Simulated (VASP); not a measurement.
# Al14WO24 (a cell with a defect) in VASP: further runs

Al14WO24 (a cell with a defect) is run at these levels: LDA, PBE, r2SCAN; tasks: single point.

Everything below comes from runs of VASP 6.6.1. Logs are shortened: lines on timing, memory, paths and dates and some standing lists are left out, and cuts for length are marked.

## Step 1: The cell of the first run

The cell holds a defect, 39 atoms: a = 5.181 Å, b = 10.361 Å, c = 10.361 Å, α = 55.29°, β = 55.29°, γ = 55.29°.

## Step 2: Single point, LDA

INCAR

```
  PREC = Accurate
  ENCUT = 520
  EDIFF = 1E-6
  ISMEAR = -1
  SIGMA = 0.01
  LREAL = Auto
  LASPH = True
  NELM = 120
  ALGO = Normal
  ISIF = 2
  LWAVE = False
  LCHARG = False
  NBANDS = 125
  GGA_COMPAT = False
```

KPOINTS

```
Automatic mesh
0
Gamma
  1 1 1
  0.25 0.25 0.25
```

POSCAR

```
Al14WO24
1.0
    2.4039417622      1.3879164235      4.3742070937
   -4.8078835245      2.7758328471      8.7484141875
    0.0000000000     -5.5516656942      8.7484141875
W Al O
1 14 24
Direct
    0.6446569744      0.3374384034      0.3362500093
    0.1530908814      0.0781423915      0.0705730875
    0.3789283642      0.1696808999      0.1690576231
    0.6408953632      0.3301012937      0.8156638629
    0.8542331994      0.4266486045      0.9188261022
    0.1487929131      0.0743904541      0.5742904698
    0.3407936943      0.1686307444      0.6890552877
    0.6467873679      0.8155903291      0.3272743496
    0.8477824704      0.9225933701      0.4276793236
    0.1285673293      0.5750603149      0.0856114405
    0.3222601570      0.7004637936      0.1649990744
    0.6569949637      0.8220961688      0.8201966460
    0.8551247739      0.9247141358      0.9253488846
    0.1683898892      0.5729629090      0.5751880654
    0.3614952104      0.6712977894      0.6795042012
    0.4393451615      0.0302562018      0.3754711616
    0.9421504537      0.1270659954      0.2795541485
    0.0755751430      0.3671067805      0.2116485112
    0.7602695868      0.2219600287      0.0233076124
    0.2860042317      0.2668373758      0.4669930654
    0.5666398428      0.4647593719      0.1258092113
    0.4475162456      0.0263754649      0.8768717220
    0.9444320211      0.1266215895      0.7752669542
    0.0586384641      0.3754300672      0.7173615717
    0.7447895752      0.2102456008      0.5378567936
    0.2515480464      0.2763111307      0.9706237091
    0.5276523781      0.4801697868      0.6362984575
    0.4203479689      0.5430768036      0.3654393490
    0.9575954933      0.6423669270      0.2579148718
    0.0496097655      0.8873831476      0.2194917911
    0.7431074084      0.7225621495      0.0289315755
    0.2450377228      0.7814219913      0.4716184067
    0.5577002633      0.9738462286      0.1238981791
    0.4378824644      0.5287236195      0.8832306867
    0.9325917216      0.6262188821      0.7813531813
    0.0570484365      0.8744723299      0.7218016224
    0.7564676000      0.7220510056      0.5264055880
    0.2569264966      0.7844679708      0.9631842907
    0.5540531552      0.9706959969      0.6260514019
```

Potentials or basis: VASP PAW LDA potentials, release 64 (W_sv, Al, O).

On the command line:

```sh
$ cat potpaw_LDA.64/W_sv/POTCAR potpaw_LDA.64/Al/POTCAR potpaw_LDA.64/O/POTCAR > POTCAR
$ mpirun -np 1 vasp_std > vasp.out
```

OUTCAR:

```text
PREC = Accurate
   ENCUT = 520
   EDIFF = 1E-6
   ISMEAR = -1
   LREAL = Auto
   LASPH = True
   NELM = 120
   ISIF = 2

 ion  position               nearest neighbor table
   1  0.645  0.337  0.336-  20 1.84  28 1.87  25 1.92  21 1.94  18 1.95  17 2.02   7 2.86  11 2.95
                             3 2.98  14 3.35  10 3.38
   2  0.153  0.078  0.071-  30 1.83  22 1.86  19 1.86  26 1.93  33 1.98  17 2.02   3 2.65   5 2.80
                            13 2.82   9 2.87  11 3.12   7 3.15   3 3.18
   3  0.379  0.170  0.169-  19 1.83  18 1.85  16 1.87  33 1.91  26 2.00  17 2.06   2 2.65   4 2.83
                             8 2.83   1 2.98   2 3.18   6 3.31  10 3.32
   4  0.641  0.330  0.816-  27 1.77  26 1.88  23 1.89  24 2.01  34 2.04  19 2.06   5 2.68  15 2.72
                             7 2.80   3 2.83   5 3.22  13 3.30
   5  0.854  0.427  0.919-  35 1.85  26 1.90  21 1.91  34 1.94  24 1.97  19 1.97   4 2.68  14 2.77
                             2 2.80  10 2.92   4 3.22  12 3.25
   6  0.149  0.074  0.574-  25 1.86  16 1.86  36 1.88  23 1.97  20 1.98  39 1.98   7 2.67   9 2.80
                            13 2.81  15 3.28   7 3.30   3 3.31
   7  0.341  0.169  0.689-  22 1.82  24 1.86  25 1.88  23 1.92  39 1.99  20 2.04   6 2.67  12 2.78
                             4 2.80   1 2.86   2 3.15   6 3.30  14 3.32
   8  0.647  0.816  0.327-  29 1.79  32 1.84  33 1.91  37 1.99  16 2.07  30 2.08   9 2.69  11 2.71
                            15 2.81   3 2.83   9 3.26  13 3.27
   9  0.848  0.923  0.428-  32 1.86  39 1.88  17 1.92  37 1.93  30 1.94  16 1.99   8 2.69   6 2.80
                            14 2.82   2 2.87  12 3.22   8 3.26
  10  0.129  0.575  0.086-  29 1.84  18 1.87  31 1.87  34 1.91  21 2.05  38 2.08  11 2.65  13 2.81
                             5 2.92  11 3.31  15 3.31   3 3.32   1 3.38
  11  0.322  0.700  0.165-  30 1.81  29 1.85  31 1.87  28 1.91  38 1.91  21 2.18  10 2.65   8 2.71
                            12 2.77   1 2.95   2 3.12  10 3.31  13 3.36
  12  0.657  0.822  0.820-  35 1.82  38 1.85  39 1.86  36 1.97  31 1.99  22 2.02  13 2.68  11 2.77
                             7 2.78  15 2.82   9 3.22   5 3.25  13 3.27
  13  0.855  0.925  0.925-  38 1.85  33 1.89  23 1.89  22 1.97  36 1.98  31 2.00  12 2.68  10 2.81
                             6 2.81   2 2.82   8 3.27  12 3.27   4 3.30  11 3.36
  14  0.168  0.573  0.575-  27 1.84  28 1.90  24 1.90  37 1.94  32 1.96  35 1.99  15 2.62   5 2.77
                             9 2.82  15 3.31   7 3.32   1 3.35
  15  0.361  0.671  0.680-  27 1.87  34 1.88  37 1.89  36 1.90  32 2.05  35 2.05  14 2.62   4 2.72
                             8 2.81  12 2.82   6 3.28  14 3.31  10 3.31
  16  0.439  0.030  0.375-   6 1.86   3 1.87   9 1.99   8 2.07
  17  0.942  0.127  0.280-   9 1.92   2 2.02   1 2.02   3 2.06
  18  0.076  0.367  0.212-   3 1.85  10 1.87   1 1.95
  19  0.760  0.222  0.023-   3 1.83   2 1.86   5 1.97   4 2.06
  20  0.286  0.267  0.467-   1 1.84   6 1.98   7 2.04
  21  0.567  0.465  0.126-   5 1.91   1 1.94  10 2.05  11 2.18
  22  0.448  0.026  0.877-   7 1.82   2 1.86  13 1.97  12 2.02
  23  0.944  0.127  0.775-   4 1.89  13 1.89   7 1.92   6 1.97
  24  0.059  0.375  0.717-   7 1.86  14 1.90   5 1.97   4 2.01
  25  0.745  0.210  0.538-   6 1.86   7 1.88   1 1.92
  26  0.252  0.276  0.971-   4 1.88   5 1.90   2 1.93   3 2.00
  27  0.528  0.480  0.636-   4 1.77  14 1.84  15 1.87
[... 220 lines left out ...]
     AMIX     =   0.40;   BMIX     =  1.00
     AMIX_MAG =   1.60;   BMIX_MAG =  1.00
  volume/ion in A,a.u.               =       8.98        60.61
  Fermi-wavevector in a.u.,A,eV,Ry     =   1.358164  2.566558 25.097435  1.844609
  Thomas-Fermi vector in A             =   2.485021
   LORBIT       =      0    0 simple, 1 ext, 2 COOP (PROOUT), +10 PAW based schemes
   GGA     = CA    functional components
   LHFCALC =     F    Hartree Fock is set to
   AEXX    =    0.0000 exact exchange contribution
   IVDW    =     0    specifies the selected vdW correction
   LEPSILON=     F    determine dielectric tensor
   LRPA    =     F    only Hartree local field effects (RPA)
 non-spin polarized calculation
  energy-cutoff  :      520.00
  volume of cell :      350.27
 maximum number of plane-waves:      9444
 NGX is ok and might be reduce to    40
   NGX = 19   NGY = 39   NGZ = 39

 number of electron     200.0000006 magnetization

 Free energy of the ion-electron system (eV)
  ---------------------------------------------------
  ext. energy  EPLUGINS =         0.00000000
  ---------------------------------------------------
  free energy    TOTEN  =      -328.23225423 eV

  energy without entropy =     -328.23225423  energy(sigma->0) =     -328.23225423

 E-fermi :   6.3833     XC(G=0): -11.9888

 val. band max:        5.9664169660   @ k =   0.2500   0.2500   0.2500
 cond. band min:       8.1402996109   @ k =   0.2500   0.2500   0.2500
 fundamental gap:      2.1738826449
 Fermi energy:         6.3832549152

 k-point     1 :       0.2500    0.2500    0.2500
  band No.  band energies     occupation
      1     -68.9705      2.00000
      2     -33.5688      2.00000
      3     -33.5139      2.00000
      4     -33.4367      2.00000
      5     -13.5198      2.00000
      6     -12.6214      2.00000
[... 104 lines left out ...]
    111      14.5984      0.00000
    112      14.7310      0.00000
 [bands above 112 left out]

------------------------ aborting loop because EDIFF is reached ----------------------------------------

  FORCE on cell =-STRESS in cart. coord.  units (eV):
  Direction    XX          YY          ZZ          XY          YZ          ZX
  --------------------------------------------------------------------------------------
  -------------------------------------------------------------------------------------
  Total      -14.9538918    -13.4112536    -13.7887129     -0.9019524     -0.1485895     -0.9132511
  in kB      -68.4017129    -61.3454161    -63.0719810     -4.1256878     -0.6796745     -4.1773700
  external PRESSURE =     -64.2730367 kB  Pullay stress =       0.0000000 kB

 VOLUME and BASIS-vectors are now :
 -----------------------------------------------------------------------------
  energy-cutoff  :      520.00
  volume of cell :      350.27
      direct lattice vectors                 reciprocal lattice vectors
     2.403941762  1.387916424  4.374207094     0.207991728  0.120084080  0.076204287
    -4.807883525  2.775832847  8.748414187    -0.103995864  0.060042040  0.038102144
     0.000000000 -5.551665694  8.748414187    -0.000000000 -0.120084080  0.038102144

 POSITION                                       TOTAL-FORCE (eV/Angst)
 -----------------------------------------------------------------------------------
     -0.07265     -0.03535      8.71357         0.117468      0.092509      0.044119
     -0.00768      0.03759      1.97068         0.004046     -0.001301      0.018322
      0.09512      0.05838      4.62094        -0.007586      0.002981     -0.015735
     -0.04641     -2.72248     12.82704         0.010747      0.013891      0.000493
      0.00225     -2.73111     15.50736        -0.015612     -0.013313     -0.022635
      0.00003     -2.77526      6.32578        -0.035764      0.004211      0.033348
[... 31 lines left out ...]
     -3.15399     -2.81313     16.41304         0.028907     -0.091028      0.037612
     -3.33508     -0.01216     16.39255        -0.111075      0.010694      0.006079
 -----------------------------------------------------------------------------------
    total drift:                                0.009439     -0.006710      0.004499

  FREE ENERGIE OF THE ION-ELECTRON SYSTEM (eV)
  ---------------------------------------------------
  free  energy   TOTEN  =      -328.2322542328 eV

  energy  without entropy=     -328.2322542328  energy(sigma->0) =     -328.23225423
```

OSZICAR:

```text
N       E                     dE             d eps       ncg     rms          rms(c)
DAV:   1     0.125834178183E+04    0.12583E+04   -0.10784E+05   258   0.155E+03
DAV:   2    -0.273881299348E+03   -0.15322E+04   -0.14895E+04   298   0.358E+02
DAV:   3    -0.367986780971E+03   -0.94105E+02   -0.93660E+02   295   0.958E+01
DAV:   4    -0.369273388030E+03   -0.12866E+01   -0.12829E+01   292   0.122E+01
DAV:   5    -0.369295702846E+03   -0.22315E-01   -0.22292E-01   292   0.155E+00    0.575E+01
DAV:   6    -0.329101588871E+03    0.40194E+02   -0.17908E+02   292   0.406E+01    0.162E+01
DAV:   7    -0.328860293156E+03    0.24130E+00   -0.15194E+01   292   0.130E+01    0.137E+01
DAV:   8    -0.328362798189E+03    0.49749E+00   -0.11864E+00   284   0.468E+00    0.477E+00
DAV:   9    -0.328243567206E+03    0.11923E+00   -0.27693E-01   284   0.203E+00    0.103E+00
DAV:  10    -0.328232379465E+03    0.11188E-01   -0.32204E-02   300   0.819E-01    0.429E-01
DAV:  11    -0.328232664060E+03   -0.28459E-03   -0.11648E-02   292   0.413E-01    0.260E-01
DAV:  12    -0.328232274985E+03    0.38907E-03   -0.16491E-03   292   0.176E-01    0.109E-01
DAV:  13    -0.328232266564E+03    0.84217E-05   -0.53840E-04   300   0.806E-02    0.410E-02
DAV:  14    -0.328232255687E+03    0.10876E-04   -0.48661E-05   284   0.390E-02    0.182E-02
DAV:  15    -0.328232255905E+03   -0.21743E-06   -0.58775E-05   292   0.313E-02    0.107E-02
DAV:  16    -0.328232254369E+03    0.15359E-05   -0.81651E-06   284   0.129E-02    0.553E-03
DAV:  17    -0.328232254233E+03    0.13616E-06   -0.49489E-06   268   0.789E-03
   1 F= -.32823225E+03 E0= -.32823225E+03  d E =0.000000E+00
```

It took 1.7 min on 1 thread of Intel Xeon Platinum 8488C (Sapphire Rapids), shared host; peak memory 0.4 GiB.

What came out:

```yaml
Free_energy: -328.2323 eV
Pressure: -6.4 GPa
Largest_force: 0.331 eV/Å
Band_gap_on_the_k_mesh: 2.17 eV
```

Forces on the atoms (eV/Å):
```
W    0.117  0.093  0.044
Al   0.004 -0.001  0.018
Al  -0.008  0.003 -0.016
Al   0.011  0.014  0.000
Al  -0.016 -0.013 -0.023
Al  -0.036  0.004  0.033
Al   0.007 -0.011 -0.008
Al   0.014 -0.009 -0.001
Al   0.016  0.005 -0.027
Al   0.012 -0.029  0.023
Al  -0.004 -0.021 -0.002
Al   0.003 -0.005  0.010
Al  -0.005  0.011 -0.026
Al   0.013  0.032  0.029
Al   0.002  0.011 -0.028
O    0.083  0.008  0.019
O   -0.022  0.071  0.021
O   -0.026 -0.012 -0.155
O   -0.044  0.065  0.018
O    0.253 -0.105  0.055
O   -0.036 -0.037  0.008
O    0.080 -0.003  0.000
O    0.075  0.069  0.020
O   -0.027 -0.113  0.024
O    0.013  0.002 -0.159
O    0.057 -0.084 -0.006
O   -0.247 -0.201  0.091
O   -0.029 -0.012 -0.123
O   -0.044  0.308  0.095
O   -0.026 -0.065 -0.001
O   -0.066  0.084 -0.004
O    0.041 -0.078 -0.010
O   -0.104  0.006  0.007
O    0.100  0.017  0.003
O    0.046  0.077 -0.005
O   -0.053 -0.088  0.005
O   -0.073  0.086  0.027
O    0.029 -0.091  0.038
O   -0.111  0.011  0.006
```

Stress tensor (GPa, compression positive):
```
-6.84 -0.41 -0.42
-0.41 -6.13 -0.07
-0.42 -0.07 -6.31
```

Levels at points of the mesh, in eV from the valence-band top:
| k point | band 98 | band 99 | band 100 | band 101 | band 102 | band 103 |
| --- | --- | --- | --- | --- | --- | --- |
| (0.25, 0.25, 0.25) | -0.88 | -0.34 | 0.00 | 2.17 | 2.54 | 2.72 |

Caveat: the k points lie up to 1.22 Å⁻¹ apart, too coarse for converged energies, forces and pressures; spin-orbit coupling is left out, which moves the levels of the heavy elements.

[end of part 1 of 3]
